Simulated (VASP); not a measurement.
# Gap, carriers and strain in Ca2Ge (Fm-3m), part 5 of 9

Wanted: where the band edges of Ca2Ge lie, how heavy the carriers are and how strain moves the gap. The start is a computed cell from the Materials Project.

VASP 6.6.1, plane waves and PAW; the level of theory is named at each step.

So far, least gap on mesh and path (eV): step 3 (bands on a dense mesh, LDA) 0.545; step 5 (bands with spin-orbit coupling, LDA, spin-orbit coupling) 0.512.

### 7. Dielectric tensor, Born charges and zone-centre modes (continued)

Level of this step: LDA; plane waves and PAW (Ca_sv, Ge_d) (VASP).

OUTCAR, selected parts (step 7):

```text
   k-points           NKPTS =     47   k-points in BZ     NKDIM =     47   number of bands    NBANDS=     23

   NELECT =      34.0000    total number of electrons

  Total       -1.5173413     -1.5173413     -1.5173413      0.0000000      0.0000000      0.0000000
  in kB      -26.1900660    -26.1900660    -26.1900660      0.0000000      0.0000000      0.0000000
  external PRESSURE =     -26.1900660 kB  Pullay stress =       0.0000000 kB

 POSITION                                       TOTAL-FORCE (eV/Angst)
 -----------------------------------------------------------------------------------
      5.39056      5.39056      5.39056         0.000000      0.000000      0.000000
      1.79685      1.79685      1.79685        -0.000000     -0.000000     -0.000000
      0.00000      0.00000      0.00000         0.000000      0.000000      0.000000
 -----------------------------------------------------------------------------------
    total drift:                                0.000000      0.000000      0.000000

 MACROSCOPIC STATIC DIELECTRIC TENSOR (including local field effects in DFT)
 ------------------------------------------------------
          12.922500    -0.000000     0.000000
          -0.000000    12.922500     0.000000
           0.000000     0.000000    12.922500
 ------------------------------------------------------

 PIEZOELECTRIC TENSOR (including local field effects)  for field in x, y, z        (C/m^2)
          XX          YY          ZZ          XY          YZ          ZX
  --------------------------------------------------------------------------------
  x     0.00000     0.00000     0.00000     0.00000     0.00000     0.00000
  y     0.00000     0.00000     0.00000     0.00000     0.00000     0.00000
  z     0.00000     0.00000     0.00000     0.00000     0.00000     0.00000

 BORN EFFECTIVE CHARGES (including local field effects) (in |e|, cummulative output)
 ---------------------------------------------------------------------------------
 ion    1
    1     1.83724     0.00000     0.00000
    2     0.00000     1.83724     0.00000
    3     0.00000     0.00000     1.83724
 ion    2
    1     1.83724     0.00000     0.00000
    2     0.00000     1.83724     0.00000
    3     0.00000     0.00000     1.83724
 ion    3
    1    -3.67449     0.00000     0.00000
    2     0.00000    -3.67449    -0.00000
    3     0.00000     0.00000    -3.67449

 Eigenvectors and eigenvalues of the dynamical matrix
 ----------------------------------------------------

   1 f  =    5.449978 THz    34.243224 2PiTHz  181.791708 cm-1    22.539289 meV
             X         Y         Z           dx          dy          dz
      5.390557  5.390557  5.390557    -0.122634    0.127261   -0.684664
      1.796852  1.796852  1.796852     0.122634   -0.127261    0.684664
      0.000000  0.000000  0.000000     0.000000    0.000000    0.000000

   2 f  =    5.449978 THz    34.243224 2PiTHz  181.791708 cm-1    22.539289 meV
             X         Y         Z           dx          dy          dz
      5.390557  5.390557  5.390557     0.649569    0.271514   -0.065880
      1.796852  1.796852  1.796852    -0.649569   -0.271514    0.065880
      0.000000  0.000000  0.000000     0.000000    0.000000    0.000000

   3 f  =    5.449978 THz    34.243224 2PiTHz  181.791708 cm-1    22.539289 meV
             X         Y         Z           dx          dy          dz
      5.390557  5.390557  5.390557    -0.251040    0.640379    0.163995
      1.796852  1.796852  1.796852     0.251040   -0.640379   -0.163995
      0.000000  0.000000  0.000000     0.000000   -0.000000   -0.000000

   4 f  =    4.441363 THz    27.905908 2PiTHz  148.147930 cm-1    18.367994 meV
             X         Y         Z           dx          dy          dz
      5.390557  5.390557  5.390557     0.432433   -0.223719   -0.059692
      1.796852  1.796852  1.796852     0.432433   -0.223719   -0.059692
      0.000000  0.000000  0.000000    -0.634966    0.328500    0.087649

   5 f  =    4.441363 THz    27.905908 2PiTHz  148.147930 cm-1    18.367994 meV
             X         Y         Z           dx          dy          dz
      5.390557  5.390557  5.390557    -0.084906   -0.035563   -0.481807
      1.796852  1.796852  1.796852    -0.084906   -0.035563   -0.481807
      0.000000  0.000000  0.000000     0.124672    0.052219    0.707464

   6 f  =    4.441363 THz    27.905908 2PiTHz  148.147930 cm-1    18.367994 meV
             X         Y         Z           dx          dy          dz
      5.390557  5.390557  5.390557    -0.215417   -0.435083    0.070076
      1.796852  1.796852  1.796852    -0.215417   -0.435083    0.070076
      0.000000  0.000000  0.000000     0.316309    0.638856   -0.102896

   7 f/i=    0.026328 THz     0.165426 2PiTHz    0.878221 cm-1     0.108885 meV
             X         Y         Z           dx          dy          dz
      5.390557  5.390557  5.390557    -0.505162   -0.063856    0.011017
      1.796852  1.796852  1.796852    -0.505162   -0.063856    0.011017
      0.000000  0.000000  0.000000    -0.688066   -0.086976    0.015006

   8 f/i=    0.026328 THz     0.165426 2PiTHz    0.878221 cm-1     0.108885 meV
             X         Y         Z           dx          dy          dz
      5.390557  5.390557  5.390557    -0.029045    0.145730   -0.487142
      1.796852  1.796852  1.796852    -0.029045    0.145730   -0.487142
      0.000000  0.000000  0.000000    -0.039562    0.198494   -0.663520

   9 f/i=    0.026328 THz     0.165426 2PiTHz    0.878221 cm-1     0.108885 meV
             X         Y         Z           dx          dy          dz
      5.390557  5.390557  5.390557     0.057925   -0.483811   -0.148187
      1.796852  1.796852  1.796852     0.057925   -0.483811   -0.148187
      0.000000  0.000000  0.000000     0.078897   -0.658984   -0.201841

 MACROSCOPIC STATIC DIELECTRIC TENSOR IONIC CONTRIBUTION
 ------------------------------------------------------
           8.588540     0.000000    -0.000000
           0.000000     8.588540     0.000000
          -0.000000     0.000000     8.588540
 ------------------------------------------------------

 ELASTIC MODULI CONTR FROM IONIC RELAXATION (kBar)
 Direction    XX          YY          ZZ          XY          YZ          ZX
 --------------------------------------------------------------------------------
 XX          -0.0000     -0.0000     -0.0000     -0.0000      0.0000     -0.0000
 YY          -0.0000     -0.0000     -0.0000     -0.0000     -0.0000     -0.0000
 ZZ          -0.0000     -0.0000     -0.0000      0.0000     -0.0000     -0.0000
 XY          -0.0000     -0.0000      0.0000     -6.9947      0.0000     -0.0000
 YZ           0.0000     -0.0000     -0.0000      0.0000     -6.9947      0.0000
 ZX          -0.0000     -0.0000     -0.0000     -0.0000      0.0000     -6.9947
 --------------------------------------------------------------------------------

 PIEZOELECTRIC TENSOR IONIC CONTR  for field in x, y, z        (C/m^2)
          XX          YY          ZZ          XY          YZ          ZX
  --------------------------------------------------------------------------------
  x     0.00000     0.00000    -0.00000     0.00000     0.00000     0.00000
  y    -0.00000    -0.00000    -0.00000    -0.00000    -0.00000    -0.00000
  z    -0.00000    -0.00000     0.00000    -0.00000     0.00000    -0.00000

[... 7 parts as in an earlier step ...]

[... 3 further parts left out ...]
```

Energies printed during the response cycles are not total energies of the cell. With a direct gap this small, the dielectric response converges slowly with the mesh, so tensor and charges are uncertain; a mesh that holds the point of the least gap tends to give too large a tensor.

Numbers from this step:

| Property | Result |
| --- | --- |
| bands | 23 |
| irreducible k-points | 47 |
| pressure of the cell | -2.619 GPa |
| largest force of the cell | 0 eV/Å |
| Fermi energy | 2.132 eV |
| valence top at k | 0.5, 0.5, 0 |
| least direct gap at k | 0.5, 0.5, 0 |
| gap on the k-mesh | 0.5454 eV |
| least direct gap on the k-mesh | 0.5454 eV |

Electronic dielectric tensor with local fields:

```
12.92  0.00  0.00
 0.00 12.92  0.00
 0.00  0.00 12.92
```

Ionic part of the static dielectric tensor:

```
8.59 0.00 0.00
0.00 8.59 0.00
0.00 0.00 8.59
```

Born effective charge (e), principal values of the symmetric part by kind of site:

| atom | atoms with these values | low | middle | high | mean |
| --- | --- | --- | --- | --- | --- |
| Ca1 | 2 | 1.84 | 1.84 | 1.84 | 1.84 |
| Ge3 | 1 | -3.67 | -3.67 | -3.67 | -3.67 |

In full for Ge3:

```
-3.67  0.00  0.00
 0.00 -3.67  0.00
 0.00  0.00 -3.67
```

Infrared lines, with heights relative to the strongest:

```csv
position (cm⁻¹),lines merged,"squared mode dipole, relative"
148,3,100
182,3,0.0
```

Transverse limit, no LO-TO splitting. The modes at Γ (shares of kinetic energy by element, %):

| mode | frequency (cm⁻¹) | symmetry | IR | Ca % | Ge % |
| --- | --- | --- | --- | --- | --- |
| 1 | -0.9 | acoustic | 1.2e-5 | 52 | 48 |
| 2 | -0.9 | acoustic | 1.2e-5 | 52 | 48 |
| 3 | -0.9 | acoustic | 1.2e-5 | 52 | 48 |
| 4 | 148.1 | T1u | 0.35 | 48 | 52 |
| 5 | 148.1 | T1u | 0.35 | 48 | 52 |
| 6 | 148.1 | T1u | 0.35 | 48 | 52 |
| 7 | 181.8 | T2g | 0 | 100 | 0 |
| 8 | 181.8 | T2g | 0 | 100 | 0 |
| 9 | 181.8 | T2g | 0 | 100 | 0 |

Displacements in mode 5 (148.1 cm⁻¹), the largest set to 1:
```
Ca1 -0.16 -0.07 -0.92
Ca2 -0.16 -0.07 -0.92
Ge3  0.18  0.07  1.00
```

Displacements in mode 7 (181.8 cm⁻¹), the largest set to 1:
```
Ca1 -0.39  1.00  0.26
Ca2  0.39 -1.00 -0.26
Ge3  0.00  0.00  0.00
```

### 8. Bands on the mesh of the strain series

The unstrained gap is taken on the mesh of the strained cells, so that mesh errors cancel.

Input file INCAR:

```
SYSTEM = Ca2Ge
PREC = Accurate
ENCUT = 410
EDIFF = 1E-06
NELM = 100
ISMEAR = 0
SIGMA = 0.02
LREAL = .FALSE.
ALGO = Normal
GGA = CA
NBANDS = 30
LORBIT = 11
LWAVE = .FALSE.
LCHARG = .FALSE.
KPAR = 4
ISIF = 2
```

Input file POSCAR:

```
Ca2Ge
1.0
    0.0000000000      3.5937050000      3.5937050000
    3.5937050000      0.0000000000      3.5937050000
    3.5937050000      3.5937050000      0.0000000000
Ca Ge
2 1
Direct
    0.7500000000      0.7500000000      0.7500000000
    0.2500000000      0.2500000000      0.2500000000
    0.0000000000      0.0000000000      0.0000000000
```

Input file KPOINTS:

```
Automatic mesh
0
Gamma
8 8 8
0 0 0
```

Input file KPOINTS_OPT:

```
Line mode
16
Line-mode
Reciprocal
  0.00000000   0.00000000   0.00000000 GAMMA
  0.50000000   0.00000000   0.50000000 X

  0.50000000   0.00000000   0.50000000 X
  0.50000000   0.25000000   0.75000000 W

  0.50000000   0.25000000   0.75000000 W
  0.37500000   0.37500000   0.75000000 K

  0.37500000   0.37500000   0.75000000 K
  0.00000000   0.00000000   0.00000000 GAMMA

  0.00000000   0.00000000   0.00000000 GAMMA
  0.50000000   0.50000000   0.50000000 L

  0.50000000   0.50000000   0.50000000 L
  0.62500000   0.25000000   0.62500000 U

  0.62500000   0.25000000   0.62500000 U
  0.50000000   0.25000000   0.75000000 W

  0.50000000   0.25000000   0.75000000 W
  0.50000000   0.50000000   0.50000000 L

  0.50000000   0.50000000   0.50000000 L
  0.37500000   0.37500000   0.75000000 K

  0.62500000   0.25000000   0.62500000 U
  0.50000000   0.00000000   0.50000000 X
```

PAW data sets: Ca_sv and Ge_d (LDA family, release 64).

Run with:

```console
mpirun -np 4 vasp_std
```

Output:

```text
[... set-up lines as in an earlier step ...]
 entering main loop
       N       E                     dE             d eps       ncg     rms          rms(c)
DAV:   1     0.317016645507E+03    0.31702E+03   -0.14590E+04  2046   0.155E+03
DAV:   2     0.292626675110E+02   -0.28775E+03   -0.27605E+03  1770   0.538E+02
DAV:   3    -0.733619869998E+01   -0.36599E+02   -0.36231E+02  2106   0.118E+02
DAV:   4    -0.121819630123E+02   -0.48458E+01   -0.48046E+01  3376   0.353E+01
DAV:   5    -0.122429872433E+02   -0.61024E-01   -0.61012E-01  2050   0.385E+00    0.558E+00
DAV:   6    -0.116456433089E+02    0.59734E+00   -0.54759E-01  2362   0.372E+00    0.287E+00
DAV:   7    -0.115347323869E+02    0.11091E+00   -0.26558E-01  2052   0.265E+00    0.853E-01
DAV:   8    -0.115294210791E+02    0.53113E-02   -0.45259E-02  2430   0.248E+00    0.158E-01
DAV:   9    -0.115286902454E+02    0.73083E-03   -0.49583E-03  2460   0.827E-01    0.990E-02
DAV:  10    -0.115286989906E+02   -0.87452E-05   -0.55895E-04  2092   0.169E-01    0.275E-02
DAV:  11    -0.115286634821E+02    0.35508E-04   -0.65541E-05  2132   0.481E-02    0.134E-02
DAV:  12    -0.115286562382E+02    0.72439E-05   -0.20536E-05  2130   0.338E-02    0.289E-03
DAV:  13    -0.115286563560E+02   -0.11776E-06   -0.22040E-06  1890   0.754E-03
   1 F= -.11528656E+02 E0= -.11528656E+02  d E =-.221115E-12
 Start KPOINTS_OPT (optional k-point list driver)
k-point batch [1-29\160]
       N       E                     dE             ncg
DAV:   1    -0.791343590238E+04   -0.26695E+05     2044
DAV:   2    -0.161122054420E+05   -0.81988E+04     1770
DAV:   3    -0.171933235410E+05   -0.10811E+04     2700
DAV:   4    -0.172659259293E+05   -0.72602E+02     2836
DAV:   5    -0.172677441507E+05   -0.18182E+01     2354
DAV:   6    -0.172677692054E+05   -0.25055E-01     2556
DAV:   7    -0.172677700354E+05   -0.83004E-03     2402
DAV:   8    -0.172677700568E+05   -0.21405E-04     2474
DAV:   9    -0.172677700571E+05   -0.31114E-06     1422
[...]
k-point batch [146-160\160]
       N       E                     dE             ncg
DAV:   1     0.740461961250E+04   -0.17031E+05     1046
DAV:   2     0.325947203118E+04   -0.41451E+04      922
DAV:   3     0.272574993175E+04   -0.53372E+03     1346
DAV:   4     0.268608514782E+04   -0.39665E+02     1492
DAV:   5     0.268515550997E+04   -0.92964E+00     1196
DAV:   6     0.268514563711E+04   -0.98729E-02     1246
DAV:   7     0.268514526060E+04   -0.37651E-03     1242
DAV:   8     0.268514525189E+04   -0.87057E-05     1274
DAV:   9     0.268514525175E+04   -0.13910E-06      714
```

Wall time 2 min (4 MPI ranks of AMD EPYC 7R43, shared host); peak memory 0.8 GiB.

OUTCAR, selected parts (step 8):

```text
   k-points           NKPTS =     29   k-points in BZ     NKDIM =     29   number of bands    NBANDS=     30

   NELECT =      34.0000    total number of electrons

 E-fermi :   2.0934

 k-point     1 :       0.0000    0.0000    0.0000
  band No.  band energies     occupation
    ...
     13     -19.4492      2.00000
     14      -5.2990      2.00000
     15       1.6012      2.00000
     16       1.6012      2.00000
     17       1.6012      2.00000
     18       3.1856      0.00000
     19       3.8122      0.00000
     20       3.8122      0.00000
     21       6.9556      0.00000
     22       6.9556      0.00000
    ...

  Total       -1.5202581     -1.5202581     -1.5202581      0.0000000      0.0000000     -0.0000000
  in kB      -26.2404107    -26.2404107    -26.2404107      0.0000000      0.0000000     -0.0000000
  external PRESSURE =     -26.2404107 kB  Pullay stress =       0.0000000 kB

  FREE ENERGIE OF THE ION-ELECTRON SYSTEM (eV)
  ---------------------------------------------------
  free  energy   TOTEN  =       -11.5286563560 eV

  energy  without entropy=      -11.5286563560  energy(sigma->0) =      -11.52865636

[... 9 parts as in an earlier step ...]

[... 8 further parts left out ...]
```

Numbers from this step:

- SCF cycles: 13
- bands: 30
- irreducible k-points: 29
- free energy (TOTEN): -11.53 eV
- Fermi energy: 2.093 eV
- pressure: -2.624 GPa
- least gap on mesh and path: 0.5448 eV
- least direct gap on mesh and path: 0.5448 eV
- valence top at k: 0.5, 0, 0.5
- least direct gap at k: 0.5, 0, 0.5

Electronic bands along the path, in eV, zero at the valence-band top; v1 is the highest filled band, c1 the lowest empty one:

| point | v4 | v3 | v2 | v1 | c1 | c2 | c3 | c4 |
| --- | --- | --- | --- | --- | --- | --- | --- | --- |
| Γ | -7.30 | -0.40 | -0.40 | -0.40 | 1.18 | 1.81 | 1.81 | 4.95 |
| 0.47 of the way | -7.00 | -1.48 | -0.22 | -0.22 | 1.55 | 2.07 | 3.00 | 3.27 |
| X | -6.58 | -1.99 | 0.00 | 0.00 | 0.54 | 1.64 | 2.45 | 3.81 |
| 0.53 of the way | -6.58 | -1.76 | -0.53 | -0.21 | 0.89 | 2.10 | 2.53 | 3.58 |
| W | -6.58 | -1.24 | -1.24 | -0.31 | 1.12 | 2.52 | 2.52 | 3.37 |
| 0.53 of the way | -6.59 | -1.52 | -0.97 | -0.17 | 1.05 | 2.37 | 2.61 | 3.30 |
| K | -6.60 | -1.60 | -0.93 | -0.01 | 0.97 | 2.31 | 2.64 | 3.26 |
| 0.53 of the way | -6.97 | -1.46 | -0.39 | -0.20 | 1.92 | 2.05 | 3.17 | 3.61 |
| Γ | -7.30 | -0.40 | -0.40 | -0.40 | 1.18 | 1.81 | 1.81 | 4.95 |
| 0.47 of the way | -7.07 | -1.34 | -0.26 | -0.26 | 1.97 | 1.97 | 2.62 | 3.80 |
| L | -6.75 | -1.95 | -0.08 | -0.08 | 2.40 | 2.40 | 2.52 | 2.91 |
| 0.53 of the way | -6.68 | -1.71 | -0.70 | -0.04 | 1.53 | 2.58 | 2.73 | 3.17 |
| U | -6.60 | -1.60 | -0.93 | -0.01 | 0.97 | 2.31 | 2.64 | 3.26 |
| 0.47 of the way | -6.59 | -1.52 | -0.97 | -0.17 | 1.05 | 2.37 | 2.61 | 3.30 |
| W | -6.58 | -1.24 | -1.24 | -0.31 | 1.12 | 2.52 | 2.52 | 3.37 |
| 0.53 of the way | -6.68 | -1.70 | -0.70 | -0.08 | 1.55 | 2.52 | 2.89 | 2.99 |
| L | -6.75 | -1.95 | -0.08 | -0.08 | 2.40 | 2.40 | 2.52 | 2.91 |
| 0.53 of the way | -6.68 | -1.71 | -0.70 | -0.04 | 1.53 | 2.58 | 2.73 | 3.17 |
| K | -6.60 | -1.60 | -0.93 | -0.01 | 0.97 | 2.31 | 2.64 | 3.26 |
| jump to U | -6.60 | -1.60 | -0.93 | -0.01 | 0.97 | 2.31 | 2.64 | 3.26 |
| 0.53 of the way | -6.58 | -1.90 | -0.32 | 0.00 | 0.68 | 1.86 | 2.49 | 3.67 |
| X | -6.58 | -1.99 | 0.00 | 0.00 | 0.54 | 1.64 | 2.45 | 3.81 |

Of the projections kept (Ca, Ge), the largest for each band there; the rest of the weight can lie on other orbitals:

| point | v4 | v3 | v2 | v1 | c1 | c2 | c3 | c4 |
| --- | --- | --- | --- | --- | --- | --- | --- | --- |
| Γ | Ge 0.94 | Ge 0.55 | Ge 0.55 | Ge 0.55 | Ge 0.73 | Ca 0.97 | Ca 0.97 | Ca 0.95 |
| X | Ge 0.95 | Ge 0.57 | Ge 0.76 | Ge 0.76 | Ca 0.94 | Ca 0.95 | Ca 1.00 | Ca 1.00 |
| W | Ge 0.95 | Ge 0.61 | Ge 0.61 | Ge 0.74 | Ca 0.75 | Ca 0.94 | Ca 0.94 | Ca 0.97 |
| K | Ge 0.95 | Ge 0.59 | Ge 0.66 | Ge 0.72 | Ca 0.87 | Ca 0.86 | Ca 0.99 | Ca 0.97 |
| Γ | Ge 0.94 | Ge 0.55 | Ge 0.55 | Ge 0.55 | Ge 0.73 | Ca 0.97 | Ca 0.97 | Ca 0.95 |
| L | Ge 0.94 | Ge 0.62 | Ge 0.63 | Ge 0.63 | Ca 0.96 | Ca 0.96 | Ca 0.74 | Ca 0.85 |

The value for the least gap on mesh and path stays at 0.545 eV, as in step 3 (changed since: k-mesh 8×8×8 and points per path segment 16).

[end of part 5 of 9]

[Lines on the potential files, build, host, timing and source positions are cut from VASP's logs without a mark.]

[Logs are printed without paths, hosts, clocks, repeated set-up lines and the standing remarks that a program may print on its own settings, such as how far it seeks lower states.]

[Hosts, paths, dates, database ids (printed as entryN), source tags and the programs' standing remarks are cut or masked in the printed files.]

[In band tables of VASP the shares of atoms and orbitals are scaled to a sum of 1 inside the atoms' spheres.]

[Gaps and slopes under strain along one axis are those of the sampled path and mesh points; where strain splits equal valleys, another of them can be the edge.]
